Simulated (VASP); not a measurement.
# Si (a cell with a defect) in VASP: a series of runs

The runs below take Si (a cell with a defect) through single point, with PBE.

Everything below comes from runs of VASP 6.6.1. Logs are shortened: lines on timing, memory, paths and dates and some standing lists are left out, and cuts for length are marked.

## 1. The cell of the first run

The cell holds a defect, 15 atoms: a = 7.722 Å, b = 7.726 Å, c = 7.726 Å, α = 75.54°, β = 60.01°, γ = 60.01°.

## 2. Single point, PBE

File INCAR:

```
PREC     = Accurate       # precision mode
ENCUT    = 520            # plane-wave cutoff, eV
EDIFF    = 1E-6           # SCF threshold, eV
ISMEAR   = 0              # smearing method
SIGMA    = 0.05           # smearing width, eV
LREAL    = Auto         
LASPH    = True           # aspherical terms in the spheres
NELM     = 80             # most SCF steps
ALGO     = Normal         # electronic algorithm
ISIF     = 2              # what is computed and relaxed
LWAVE    = False          # write WAVECAR
LCHARG   = False          # write CHGCAR
GGA      = PE             # functional
NBANDS   = 43             # bands
```

File KPOINTS:

```
Automatic mesh
0
Gamma
  4 4 4
```

File POSCAR:

```
Si
1.0
    0.0000000000      0.0000000000      7.7220519843
    0.0000000000     -6.6915283344      3.8610259921
    6.6915283344      0.0000000000      3.8610259921
Si
15
Direct
    0.5000000270      0.8534177418      0.1465822083
    0.2549592006      0.3288317541      0.6711681959
    0.7450408535      0.3288317541      0.6711681959
    0.3380516223      0.6458554435      0.3541445065
    0.6619484317      0.6458554435      0.3541445065
    0.5000000270      0.1831592035      0.8168407465
    1.0000000280      0.1968468090      0.8031531410
    0.9239924078      0.3041527882      0.3141718745
    0.4576829336      0.3041527882      0.3141718745
    0.1399260828      0.8513865167      0.8687613217
    0.6890107598      0.8276013675      0.7943771190
    0.5423170457      0.6858282250      0.6958471619
    0.0760075716      0.6858282250      0.6958471619
    0.8600738965      0.1312387778      0.1486134333
    0.3109892942      0.2056228310      0.1723985826
```

Potentials or basis: VASP PAW PBE potentials, release 64 (Si).

The run is started by

```bash
$ cat potpaw_PBE.64/Si/POTCAR > POTCAR
$ mpirun -np 1 vasp_std > vasp.out
```

OUTCAR:

```text
PREC = Accurate
   ENCUT = 520
   EDIFF = 1E-6
   ISMEAR = 0
   LREAL = Auto
   LASPH = True
   NELM = 80
   ISIF = 2
   GGA = PE

 ion  position               nearest neighbor table
   1  0.500  0.853  0.147-   5 2.33   4 2.33  15 2.36  11 2.36   6 3.12
   2  0.255  0.329  0.671-   7 2.33   6 2.34   9 2.40  13 2.40   4 3.07
   3  0.745  0.329  0.671-   7 2.33   6 2.34   8 2.40  12 2.40   5 3.07
   4  0.338  0.646  0.354-   1 2.33   9 2.37  13 2.37   5 2.50   2 3.07
   5  0.662  0.646  0.354-   1 2.33   8 2.37  12 2.37   4 2.50   3 3.07
   6  0.500  0.183  0.817-   2 2.34   3 2.34  11 2.38  15 2.38   1 3.12
   7  0.000  0.197  0.803-   2 2.33   3 2.33  14 2.35  10 2.35
   8  0.924  0.304  0.314-  15 2.36   5 2.37   3 2.40  14 2.41
   9  0.458  0.304  0.314-  15 2.36   4 2.37   2 2.40  14 2.41
  10  0.140  0.851  0.869-   7 2.35  13 2.41  12 2.41  14 2.65
  11  0.689  0.828  0.794-  13 2.36  12 2.36   1 2.36   6 2.38
  12  0.542  0.686  0.696-  11 2.36   5 2.37   3 2.40  10 2.41
  13  0.076  0.686  0.696-  11 2.36   4 2.37   2 2.40  10 2.41
  14  0.860  0.131  0.149-   7 2.35   8 2.41   9 2.41  10 2.65
  15  0.311  0.206  0.172-   8 2.36   9 2.36   1 2.36   6 2.38

  LATTYP: Found a body centered tetragonal cell.
 ALAT       =     9.4632501235
 C/A-ratio  =     0.8160042146

  Lattice vectors:

 A1 = (   0.0000000000,  -6.6915283344,  -3.8610259922)
 A2 = (   0.0000000000,   6.6915283344,  -3.8610259921)
 A3 = (   6.6915283344,   0.0000000000,   3.8610259921)

Analysis of symmetry for initial positions (statically):
=====================================================================
 Subroutine PRICEL returns:
 Original cell was already a primitive cell.

 Routine SETGRP: Setting up the symmetry group for a
 body centered tetragonal supercell.

 Subroutine GETGRP returns: Found  4 space group operations
 (whereof  4 operations were pure point group operations)
 out of a pool of 16 trial point group operations.

The static configuration has the point symmetry C_2v.

Analysis of symmetry for dynamics (positions and initial velocities):
=====================================================================
 Subroutine PRICEL returns:
 Original cell was already a primitive cell.

 Routine SETGRP: Setting up the symmetry group for a
 body centered tetragonal supercell.

 Subroutine GETGRP returns: Found  4 space group operations
 (whereof  4 operations were pure point group operations)
 out of a pool of 16 trial point group operations.

The dynamic configuration has the point symmetry C_2v.

 Subroutine INISYM returns: Found  4 space group operations
 (whereof  4 operations are pure point group operations),
 and found     1 'primitive' translations

----------------------------------------------------------------------------------------

                                     Primitive cell

  volume of cell :     345.7669

  direct lattice vectors                    reciprocal lattice vectors
     0.000000000  0.000000000  7.722051984    -0.074721345  0.074721345  0.129499258
     0.000000000 -6.691528334  3.861025992     0.000000000 -0.149442691  0.000000000
     6.691528334  0.000000000  3.861025992     0.149442691  0.000000000  0.000000000

  length of vectors
     7.722051984  7.725546787  7.725546787     0.167142504  0.149442691  0.149442691

  position of ions in fractional coordinates (direct lattice)
     0.500000027  0.853417742  0.146582208
     0.254959201  0.328831754  0.671168196
     0.745040854  0.328831754  0.671168196
     0.338051622  0.645855443  0.354144506
     0.661948432  0.645855443  0.354144506
     0.500000027  0.183159203  0.816840746
     0.000000028  0.196846809  0.803153141
     0.923992408  0.304152788  0.314171874
     0.457682934  0.304152788  0.314171874
     0.139926083  0.851386517  0.868761322
     0.689010760  0.827601368  0.794377119
     0.542317046  0.685828225  0.695847162
     0.076007572  0.685828225  0.695847162
     0.860073896  0.131238778  0.148613433
     0.310989294  0.205622831  0.172398583

[... 25 lines left out ...]

 Generating k-lattice:

  Cartesian coordinates                     Fractional coordinates (reciprocal lattice)
    -0.018680336  0.018680336  0.032374814     0.250000000 -0.000000000 -0.000000000
     0.000000000 -0.037360673  0.000000000     0.000000000  0.250000000  0.000000000
     0.037360673  0.000000000  0.000000000     0.000000000  0.000000000  0.250000000

  Length of vectors
     0.041785626  0.037360673  0.037360673

  Shift w.r.t. Gamma in fractional coordinates (k-lattice)
     0.000000000  0.000000000  0.000000000

 Subroutine IBZKPT returns following result:
 ===========================================

 Found     18 irreducible k-points:

 Following reciprocal coordinates:
            Coordinates               Weight
  0.000000  0.000000  0.000000      1.000000
  0.250000  0.000000  0.000000      4.000000
  0.250000  0.250000  0.000000      4.000000
  0.500000  0.000000  0.000000      2.000000
  0.500000  0.500000  0.000000      2.000000
  0.000000  0.250000  0.000000      4.000000
[... 10 lines left out ...]
  0.500000 -0.250000  0.250000      2.000000
  0.000000  0.500000  0.500000      1.000000
   k-points           NKPTS =     18   k-points in BZ     NKDIM =     18   number of bands    NBANDS=     43
   number of dos      NEDOS =    301   number of ions     NIONS =     15
   total plane-waves  NPLWV = 216000
   dimension x,y,z NGX =    60 NGY =   60 NGZ =   60
   dimension x,y,z NGXF=   120 NGYF=  120 NGZF=  120
   ions per type =              15
   NGX,Y,Z   is equivalent  to a cutoff of  12.92, 12.91, 12.91 a.u.
   NGXF,Y,Z  is equivalent  to a cutoff of  25.83, 25.82, 25.82 a.u.
 SYSTEM =  unknown system
   PREC   = accura    normal or accurate (medium, high low for compatibility)
   ISTART =      0    job   : 0-new  1-cont  2-samecut
   ICHARG =      2    charge: 1-file 2-atom 10-const
   ISPIN  =      1    spin polarized calculation?
   LNONCOLLINEAR =      F non collinear calculations
   LSORBIT =      F    spin-orbit coupling
   LASPH  =      T    aspherical Exc in radial PAW
   ENCUT  =  520.0 eV  38.22 Ry    6.18 a.u.  14.36 14.36 14.36*2*pi/ulx,y,z
   NELM   =     80;   NELMIN=  2; NELMDL= -5     # of ELM steps
   EDIFF  = 0.1E-05   stopping-criterion for ELM
   LREAL  =      T    real-space projection
   EDIFFG = 0.1E-04   stopping-criterion for IOM
   NSW    =      0    number of steps for IOM
   IBRION =     -1    ionic relax: 0-MD 1-quasi-New 2-CG
   NFREE  =      0    steps in history (QN), initial steepest desc. (CG)
   ISIF   =      2    stress and relaxation
   ISYM   =      2    0-nonsym 1-usesym 2-fastsym
   POTIM  = 0.5000    time-step for ionic-motion
   TEBEG  =    0.0;   TEEND  =   0.0 temperature during run
   PSTRESS=    0.0 pullay stress
   NELECT =      60.0000    total number of electrons
   NUPDOWN=      -1.0000    fix difference up-down
   EMIN   =  10.00;   EMAX   =-10.00  energy-range for DOS
   EFERMI =   0.00;   METHOD = LEGACY
   ISMEAR =     0;   SIGMA  =   0.05  broadening in eV -4-tet -1-fermi 0-gaus
   EFERMI_NEDOS =   21; number of points for ismear=-14 and -15
   IALGO  =     38    algorithm
   IMIX   =      4    mixing-type and parameters
     AMIX     =   0.40;   BMIX     =  1.00
     AMIX_MAG =   1.60;   BMIX_MAG =  1.00
  volume/ion in A,a.u.               =      23.05       155.56
  Fermi-wavevector in a.u.,A,eV,Ry     =   0.913126  1.725558 11.344530  0.833799
  Thomas-Fermi vector in A             =   2.037602
   LORBIT       =      0    0 simple, 1 ext, 2 COOP (PROOUT), +10 PAW based schemes
   GGA     = PE    functional components
   LHFCALC =     F    Hartree Fock is set to
   AEXX    =    0.0000 exact exchange contribution
   IVDW    =     0    specifies the selected vdW correction
   LEPSILON=     F    determine dielectric tensor
   LRPA    =     F    only Hartree local field effects (RPA)
 non-spin polarized calculation
 Gauss-broadening in eV      SIGMA  =   0.05
  energy-cutoff  :      520.00
  volume of cell :      345.77
 maximum number of plane-waves:      9343
 NGX is ok and might be reduce to    60
   NGX = 29   NGY = 29   NGZ = 29

 number of electron      59.9999999 magnetization

 Free energy of the ion-electron system (eV)
  ---------------------------------------------------
  ext. energy  EPLUGINS =         0.00000000
  ---------------------------------------------------
  free energy    TOTEN  =       -77.27986188 eV

  energy without entropy =      -77.27986188  energy(sigma->0) =      -77.27986188

 E-fermi :   4.6149     XC(G=0):  -8.7170

 val. band max:        4.4267064885   @ k =   0.2500   0.0000   0.0000
 cond. band min:       4.7985178080   @ k =   0.0000   0.5000   0.0000
 fundamental gap:      0.3718113195
 Fermi energy:         4.6148607089

 k-point     1 :       0.0000    0.0000    0.0000
  band No.  band energies     occupation
      1      -7.2875      2.00000
      2      -5.4255      2.00000
      3      -5.1789      2.00000
      4      -5.0867      2.00000
      5      -5.0674      2.00000
      6      -4.4776      2.00000
[... 799 lines left out ...]
     41       8.2681      0.00000
     42       8.3946      0.00000
 [bands above 42 left out]

------------------------ aborting loop because EDIFF is reached ----------------------------------------

  FORCE on cell =-STRESS in cart. coord.  units (eV):
  Direction    XX          YY          ZZ          XY          YZ          ZX
  --------------------------------------------------------------------------------------
  -------------------------------------------------------------------------------------
  Total       -3.2009434     -3.2009434     -0.7581831      7.1940313     -0.0000000      0.0000000
  in kB      -14.8321879    -14.8321879     -3.5131876     33.3349294     -0.0000000      0.0000000
  external PRESSURE =     -11.0591878 kB  Pullay stress =       0.0000000 kB

 VOLUME and BASIS-vectors are now :
 -----------------------------------------------------------------------------
  energy-cutoff  :      520.00
  volume of cell :      345.77
      direct lattice vectors                 reciprocal lattice vectors
     0.000000000  0.000000000  7.722051984    -0.074721345  0.074721345  0.129499258
     0.000000000 -6.691528334  3.861025992     0.000000000 -0.149442691  0.000000000
     6.691528334  0.000000000  3.861025992     0.149442691  0.000000000  0.000000000

 POSITION                                       TOTAL-FORCE (eV/Angst)
 -----------------------------------------------------------------------------------
      0.98086     -5.71067      7.72205         0.008107      0.008107      0.000000
      4.49114     -2.20039      5.82983         0.003519      0.003519     -0.004491
      4.49114     -2.20039      9.61427         0.003519      0.003519      0.004491
      2.36977     -4.32176      6.47148        -0.005810     -0.005810      0.003935
      2.36977     -4.32176      8.97263        -0.005810     -0.005810     -0.003935
      5.46591     -1.22561      7.72205        -0.006540     -0.006540      0.000000
      5.37432     -1.31721      3.86103        -0.001941     -0.001941      0.000000
      2.10229     -2.03525      9.52249         0.002987      0.004650      0.001348
      2.10229     -2.03525      5.92162         0.002987      0.004650     -0.001348
      5.81334     -5.69708      7.72205        -0.009531     -0.000730      0.000000
      5.31560     -5.53792     11.58308         0.000809     -0.000866     -0.000000
      4.65628     -4.58924      9.52249         0.004650      0.002987      0.001348
      4.65628     -4.58924      5.92162         0.004650      0.002987     -0.001348
      0.99445     -0.87819      7.72205        -0.000730     -0.009531     -0.000000
      1.15361     -1.37593      3.86103        -0.000866      0.000809      0.000000
 -----------------------------------------------------------------------------------
    total drift:                                0.001212      0.001033     -0.000014

  FREE ENERGIE OF THE ION-ELECTRON SYSTEM (eV)
  ---------------------------------------------------
  free  energy   TOTEN  =       -77.2798618796 eV

  energy  without entropy=      -77.2798618771  energy(sigma->0) =      -77.27986188
```

It took 7.8 min on 1 thread of AMD EPYC 9R45 (Zen 5), shared host; peak memory 0.48 GiB.

Results:

```
Free energy            : -77.2799 eV
Pressure               : -1.1 GPa
Largest force          : 0.011 eV/Å
Band gap on the k mesh : 0.37 eV
```

Forces in eV/Å, atoms in the order of the input:
```
Si   0.008  0.008  0.000
Si   0.004  0.004 -0.004
Si   0.004  0.004  0.004
Si  -0.006 -0.006  0.004
Si  -0.006 -0.006 -0.004
Si  -0.007 -0.007  0.000
Si  -0.002 -0.002  0.000
Si   0.003  0.005  0.001
Si   0.003  0.005 -0.001
Si  -0.010 -0.001  0.000
Si   0.001 -0.001  0.000
Si   0.005  0.003  0.001
Si   0.005  0.003 -0.001
Si  -0.001 -0.010  0.000
Si  -0.001  0.001  0.000
```

## 3. Single point, PBE

File INCAR:

```
ALGO     = Normal         # electronic algorithm
EDIFF    = 1E-7           # SCF threshold, eV
ENCUT    = 520            # plane-wave cutoff, eV
GGA      = PE             # functional
ISIF     = 2              # what is computed and relaxed
ISMEAR   = 0              # smearing method
LASPH    = True           # aspherical terms in the spheres
LCHARG   = False          # write CHGCAR
LREAL    = Auto         
LWAVE    = False          # write WAVECAR
NBANDS   = 43             # bands
NELM     = 60             # most SCF steps
PREC     = Accurate       # precision mode
SIGMA    = 0.05           # smearing width, eV
```

File KPOINTS:

```
k-points
0
Gamma
  4 4 4
```

File POSCAR:

```
Si
1.0
    0.0000000000      0.0000000000      7.7220519843
    0.0000000000     -6.6915283344      3.8610259921
    6.6915283344      0.0000000000      3.8610259921
Si
15
Direct
    0.4119483565      0.8541446310      0.1458554685
    0.2500000265      0.3168407715      0.6831591785
    0.7500000275      0.3031531660      0.6968467840
    0.2500000265      0.6465821833      0.3534177667
    1.0880515491      0.8541446310      0.1458554685
    0.4950408530      0.1711682209      0.8288317291
    1.0049592021      0.1711682209      0.8288317291
    0.8899260584      0.3687613467      0.3513865417
    0.4390107333      0.2943771440      0.3276013925
    0.2076828844      0.8141718495      0.8041529126
    0.6739922291      0.8141718495      0.8041529126
    0.6100738473      0.6486135578      0.6312387528
    0.0609892450      0.6723985576      0.7056229555
    0.8260075471      0.1958471868      0.1858282500
    0.2923170192      0.1958471868      0.1858282500
```

Potentials or basis: VASP PAW PBE potentials, release 64 (Si).

The run is started by

```bash
$ cat potpaw_PBE.64/Si/POTCAR > POTCAR
$ mpirun -np 1 vasp_std > vasp.out
```

Run time: 9.5 min. Hardware: 1 thread of AMD EPYC 9R45 (Zen 5), shared host; peak memory 0.48 GiB.

It converged, with:

```
Free energy            : -77.2799 eV
Pressure               : -1.1 GPa
Largest force          : 0.011 eV/Å
Band gap on the k mesh : 0.37 eV
```

Forces on the atoms (eV/Å):
```
Si   0.006  0.006 -0.004
Si   0.007  0.007  0.000
Si   0.002  0.002  0.000
Si  -0.008 -0.008  0.000
Si   0.006  0.006  0.004
Si  -0.004 -0.004  0.004
Si  -0.004 -0.004 -0.004
Si   0.001  0.009  0.000
Si   0.001 -0.001  0.000
Si  -0.005 -0.003 -0.001
Si  -0.005 -0.003  0.001
Si   0.009  0.001  0.000
Si  -0.001  0.001  0.000
Si  -0.003 -0.005 -0.001
Si  -0.003 -0.005  0.001
```

Stress tensor (GPa, compression positive):
```
-1.48  3.33  0.00
 3.33 -1.48  0.00
 0.00  0.00 -0.35
```

Levels at points of the mesh, in eV from the valence-band top:
| k point | band 27 | band 28 | band 29 | band 30 | band 31 | band 32 | band 33 | band 34 |
| --- | --- | --- | --- | --- | --- | --- | --- | --- |
| (0.00, 0.00, 0.00) | -0.91 | -0.48 | -0.17 | -0.06 | 0.43 | 1.03 | 1.44 | 1.46 |
| (0.50, 0.00, 0.00) | -1.11 | -0.85 | -0.77 | -0.43 | 0.77 | 1.16 | 1.56 | 1.85 |
| (0.50, 0.50, 0.00) | -1.04 | -0.93 | -0.86 | -0.57 | 0.88 | 1.25 | 1.52 | 1.71 |
| (0.00, 0.50, 0.00) | -1.05 | -0.79 | -0.69 | -0.67 | 0.37 | 1.31 | 1.39 | 1.44 |
| (0.00, 0.50, 0.50) | -1.58 | -1.36 | -1.20 | -0.88 | 0.97 | 1.06 | 1.58 | 1.91 |
